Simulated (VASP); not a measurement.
# LiPb (R-3m) in VASP: notebook, part 2 of 2

VASP 6.6.1. Earlier steps stand in the parts before.

## Step 5: Single point, r2SCAN (strain +0.015 along x and y, +0.015 along z)

POSCAR

```
LiPb
1.0
    2.5309027882      1.4612174060      2.0936100500
   -2.5309027882      1.4612174060      2.0936100500
    0.0000000000     -2.9224348121      2.0936100500
Li Pb
1 1
Direct
    0.5000000000      0.5000000000      0.5000000000
    0.0000000000      0.0000000000      0.0000000000
```

INCAR.step1

```
ALGO     = Normal         # electronic algorithm
EDIFF    = 1E-4           # SCF threshold, eV
ENCUT    = 520            # plane-wave cutoff, eV
GGA      = PE             # functional
ISMEAR   = 0              # smearing method
LASPH    = True           # aspherical terms in the spheres
LCHARG   = False          # write CHGCAR
LREAL    = False          # projectors in reciprocal space
LWAVE    = True           # write WAVECAR
NBANDS   = 16             # bands
NELM     = 80             # most SCF steps
PREC     = Accurate       # precision mode
SIGMA    = 0.15           # smearing width, eV
```

INCAR.step2

```
ALGO     = Normal         # electronic algorithm
EDIFF    = 1E-6           # SCF threshold, eV
ENCUT    = 520            # plane-wave cutoff, eV
ISIF     = 2              # what is computed and relaxed
ISMEAR   = 0              # smearing method
ISTART   = 1            
LASPH    = True           # aspherical terms in the spheres
LCHARG   = False          # write CHGCAR
LMIXTAU  = True         
LREAL    = False          # projectors in reciprocal space
LWAVE    = False          # write WAVECAR
METAGGA  = R2SCAN         # meta-GGA
NBANDS   = 16             # bands
NELM     = 80             # most SCF steps
PREC     = Accurate       # precision mode
SIGMA    = 0.15           # smearing width, eV
```

KPOINTS

```
k-points
0
Gamma
  12 12 12
```

Started as:

```console
> cat potpaw_PBE.64/Li_sv/POTCAR potpaw_PBE.64/Pb_d/POTCAR > POTCAR
> cp INCAR.step1 INCAR
> mpirun -np 1 vasp_std > vasp.out
> cp INCAR.step2 INCAR
> mpirun -np 1 vasp_std > vasp.out
```

Wall time 4.4 min (1 thread of Oxide Virtual Turin-like, shared host); peak memory 0.23 GiB.

It converged, with:

```yaml
Free_energy: -59.3124 eV
Band_gap_on_the_k_mesh: zero (an odd number of electrons rules out a gap without spin polarisation)
```

Levels at points of the mesh, in eV from the Fermi level:
```tsv
k point	band 5	band 6	band 7	band 8	band 9	band 10	band 11	band 12	band 13	band 14
(0.00, 0.00, 0.00)	-17.24	-17.23	-10.85	2.31	2.31	2.42	5.85	6.63	6.63	13.26
(0.50, 0.00, 0.00)	-17.26	-17.23	-9.32	-4.05	4.53	4.59	6.30	7.82	7.88	8.69
(0.50, 0.50, 0.00)	-17.30	-17.11	-7.63	-2.87	-2.80	2.59	6.38	9.15	9.53	9.54
(0.50, 0.50, 0.50)	-17.11	-17.11	-6.06	-0.78	-0.68	-0.68	2.73	2.84	2.84	7.00
```

Caveat: the cell differs from its parent crystal (strain +0.015 along x and y, +0.015 along z); the cutoff is under 1.25 times the usual one of these potentials, so pressure, stress and relaxed cells hold a basis-set (Pulay) error; the PAW data sets were made with another functional, which shifts forces and pressure a little; spin-orbit coupling is left out, which moves the levels of the heavy elements.

## Step 6: Single point, r2SCAN (strain +0.030 along x and y, +0.000 along z)

POSCAR

```
LiPb
1.0
    2.5683052924      1.4828117519      2.0626700000
   -2.5683052924      1.4828117519      2.0626700000
    0.0000000000     -2.9656235039      2.0626700000
Li Pb
1 1
Direct
    0.5000000000      0.5000000000      0.5000000000
    0.0000000000      0.0000000000      0.0000000000
```

INCAR.step1

```
  PREC = Accurate
  ENCUT = 520
  ISMEAR = 0
  SIGMA = 0.15
  LREAL = False
  LASPH = True
  NELM = 60
  NBANDS = 16
  GGA = PE
  ALGO = Normal
  EDIFF = 1E-4
  LWAVE = True
  LCHARG = False
```

INCAR.step2

```
  PREC = Accurate
  ENCUT = 520
  EDIFF = 1E-7
  ISMEAR = 0
  SIGMA = 0.15
  LREAL = False
  LASPH = True
  NELM = 60
  ALGO = Normal
  ISIF = 2
  LWAVE = False
  LCHARG = True
  METAGGA = R2SCAN
  LMIXTAU = True
  LELF = True
  LVHAR = True
  NBANDS = 16
  ISTART = 1
```

KPOINTS

```
regular mesh
0
Gamma
  12 12 12
```

Potentials or basis: VASP PAW PBE potentials, release 64 (Li_sv, Pb_d).

Started as:

```console
> cat potpaw_PBE.64/Li_sv/POTCAR potpaw_PBE.64/Pb_d/POTCAR > POTCAR
> cp INCAR.step1 INCAR
> mpirun -np 1 vasp_std > vasp.out
> cp INCAR.step2 INCAR
> mpirun -np 1 vasp_std > vasp.out
```

OUTCAR:

```text
PREC = Accurate
   ENCUT = 520
   EDIFF = 1E-7
   ISMEAR = 0
   LREAL = False
   LASPH = True
   NELM = 60
   ISIF = 2
   METAGGA = R2SCAN
   ISTART = 1

 ion  position               nearest neighbor table
   1  0.500  0.500  0.500-   2 3.09   2 3.09   2 3.14   2 3.14   2 3.14   2 3.14   2 3.14   2 3.14

   2  0.000  0.000  0.000-   1 3.09   1 3.09   1 3.14   1 3.14   1 3.14   1 3.14   1 3.14   1 3.14

  LATTYP: Found a trigonal (rhomboedric) cell.
 ALAT       =     3.6124133617
 COS(alpha) =    -0.0109470495

  Lattice vectors:

[... 627 lines left out ...]
      4     -12.2998      2.00000
      5     -12.2484      2.00000
      6     -12.2458      2.00000
[... 8 lines left out ...]
     15      16.0186      0.00000
     16      17.7087      0.00000

 [... further k-points ...]
[... 5 lines left out ...]
  --------------------------------------------------------------------------------------
  -------------------------------------------------------------------------------------
  Total       -0.6313696     -0.6313696     -0.4759093      0.0000000      0.0000000      0.0000000
  in kB      -21.4625151    -21.4625151    -16.1778610      0.0000000      0.0000000      0.0000000
  external PRESSURE =     -19.7009637 kB  Pullay stress =       0.0000000 kB

 VOLUME and BASIS-vectors are now :
 -----------------------------------------------------------------------------
  energy-cutoff  :      520.00
  volume of cell :       47.13
      direct lattice vectors                 reciprocal lattice vectors
     2.568305292  1.482811752  2.062670000     0.194680906  0.112399073  0.161602842
    -2.568305292  1.482811752  2.062670000    -0.194680906  0.112399073  0.161602842
     0.000000000 -2.965623504  2.062670000     0.000000000 -0.224798146  0.161602842

 POSITION                                       TOTAL-FORCE (eV/Angst)
 -----------------------------------------------------------------------------------
      0.00000     -0.00000      3.09400         0.000000      0.000000      0.000000
      0.00000      0.00000      0.00000        -0.000000     -0.000000     -0.000000
 -----------------------------------------------------------------------------------
    total drift:                               -0.000000     -0.000000      0.000000

  FREE ENERGIE OF THE ION-ELECTRON SYSTEM (eV)
  ---------------------------------------------------
  free  energy   TOTEN  =       -59.3049147589 eV

  energy  without entropy=      -59.2959087533  energy(sigma->0) =      -59.30041176
```

OUTCAR.step1:

```text
PREC = Accurate
   ENCUT = 520
   ISMEAR = 0
   LREAL = False
   LASPH = True
[... 679 lines left out ...]
      0.00000     -0.00000      3.09400        -0.000000     -0.000000      0.000000
      0.00000      0.00000      0.00000         0.000000      0.000000     -0.000000
 -----------------------------------------------------------------------------------
    total drift:                               -0.000000     -0.000000      0.000000

  FREE ENERGIE OF THE ION-ELECTRON SYSTEM (eV)
  ---------------------------------------------------
  free  energy   TOTEN  =        -6.0137897214 eV

  energy  without entropy=       -6.0036233634  energy(sigma->0) =       -6.00870654
```

It took 6.1 min on 1 thread of Oxide Virtual Turin-like, shared host; peak memory 0.24 GiB.

What came out:

- Free energy: -59.3049 eV
- Band gap on the k mesh: zero (an odd number of electrons rules out a gap without spin polarisation)

Levels at points of the mesh, in eV from the Fermi level:
```csv
k point,band 6,band 7,band 8,band 9,band 10,band 11,band 12,band 13
"(0.00, 0.00, 0.00)",-17.23,-10.77,2.24,2.38,2.38,5.72,6.59,6.59
"(0.50, 0.00, 0.00)",-17.22,-9.28,-3.99,4.47,4.54,6.21,7.78,7.83
"(0.50, 0.50, 0.00)",-17.11,-7.63,-2.82,-2.74,2.57,6.28,9.09,9.41
"(0.50, 0.50, 0.50)",-17.11,-6.11,-0.74,-0.74,-0.61,2.76,2.76,2.90
```

Caveat: the cell differs from its parent crystal (strain +0.030 along x and y, +0.000 along z); the cutoff is under 1.25 times the usual one of these potentials, so pressure, stress and relaxed cells hold a basis-set (Pulay) error; the PAW data sets were made with another functional, which shifts forces and pressure a little; spin-orbit coupling is left out, which moves the levels of the heavy elements.

## Step 7: The runs side by side

```csv
cell,gap on the mesh (eV)
"a = 3.471 Å, angles 90.1°, 2 atoms",none
"a = 3.489 Å, angles 89.5°, 2 atoms",none
"a = 3.595 Å, angles 91.2°, 2 atoms",none
"a = 3.595 Å, angles 89.5°, 2 atoms",none
"a = 3.612 Å, angles 90.6°, 2 atoms",none
```

Alike in all rows: task single point; level r2SCAN; potentials or basis VASP PAW PBE potentials, release 64 (Li_sv, Pb_d); no spin polarisation; k mesh 12 × 12 × 12; cutoff (eV) 520; smearing gaussian 0.15 eV.

Caveats: the cutoff is under 1.25 times the usual one of these potentials, so pressure, stress and relaxed cells hold a basis-set (Pulay) error; the PAW data sets were made with another functional, which shifts forces and pressure a little; spin-orbit coupling is left out, which moves the levels of the heavy elements.

Total energies depend on the potentials used, so only differences within one code and one set of settings carry meaning.
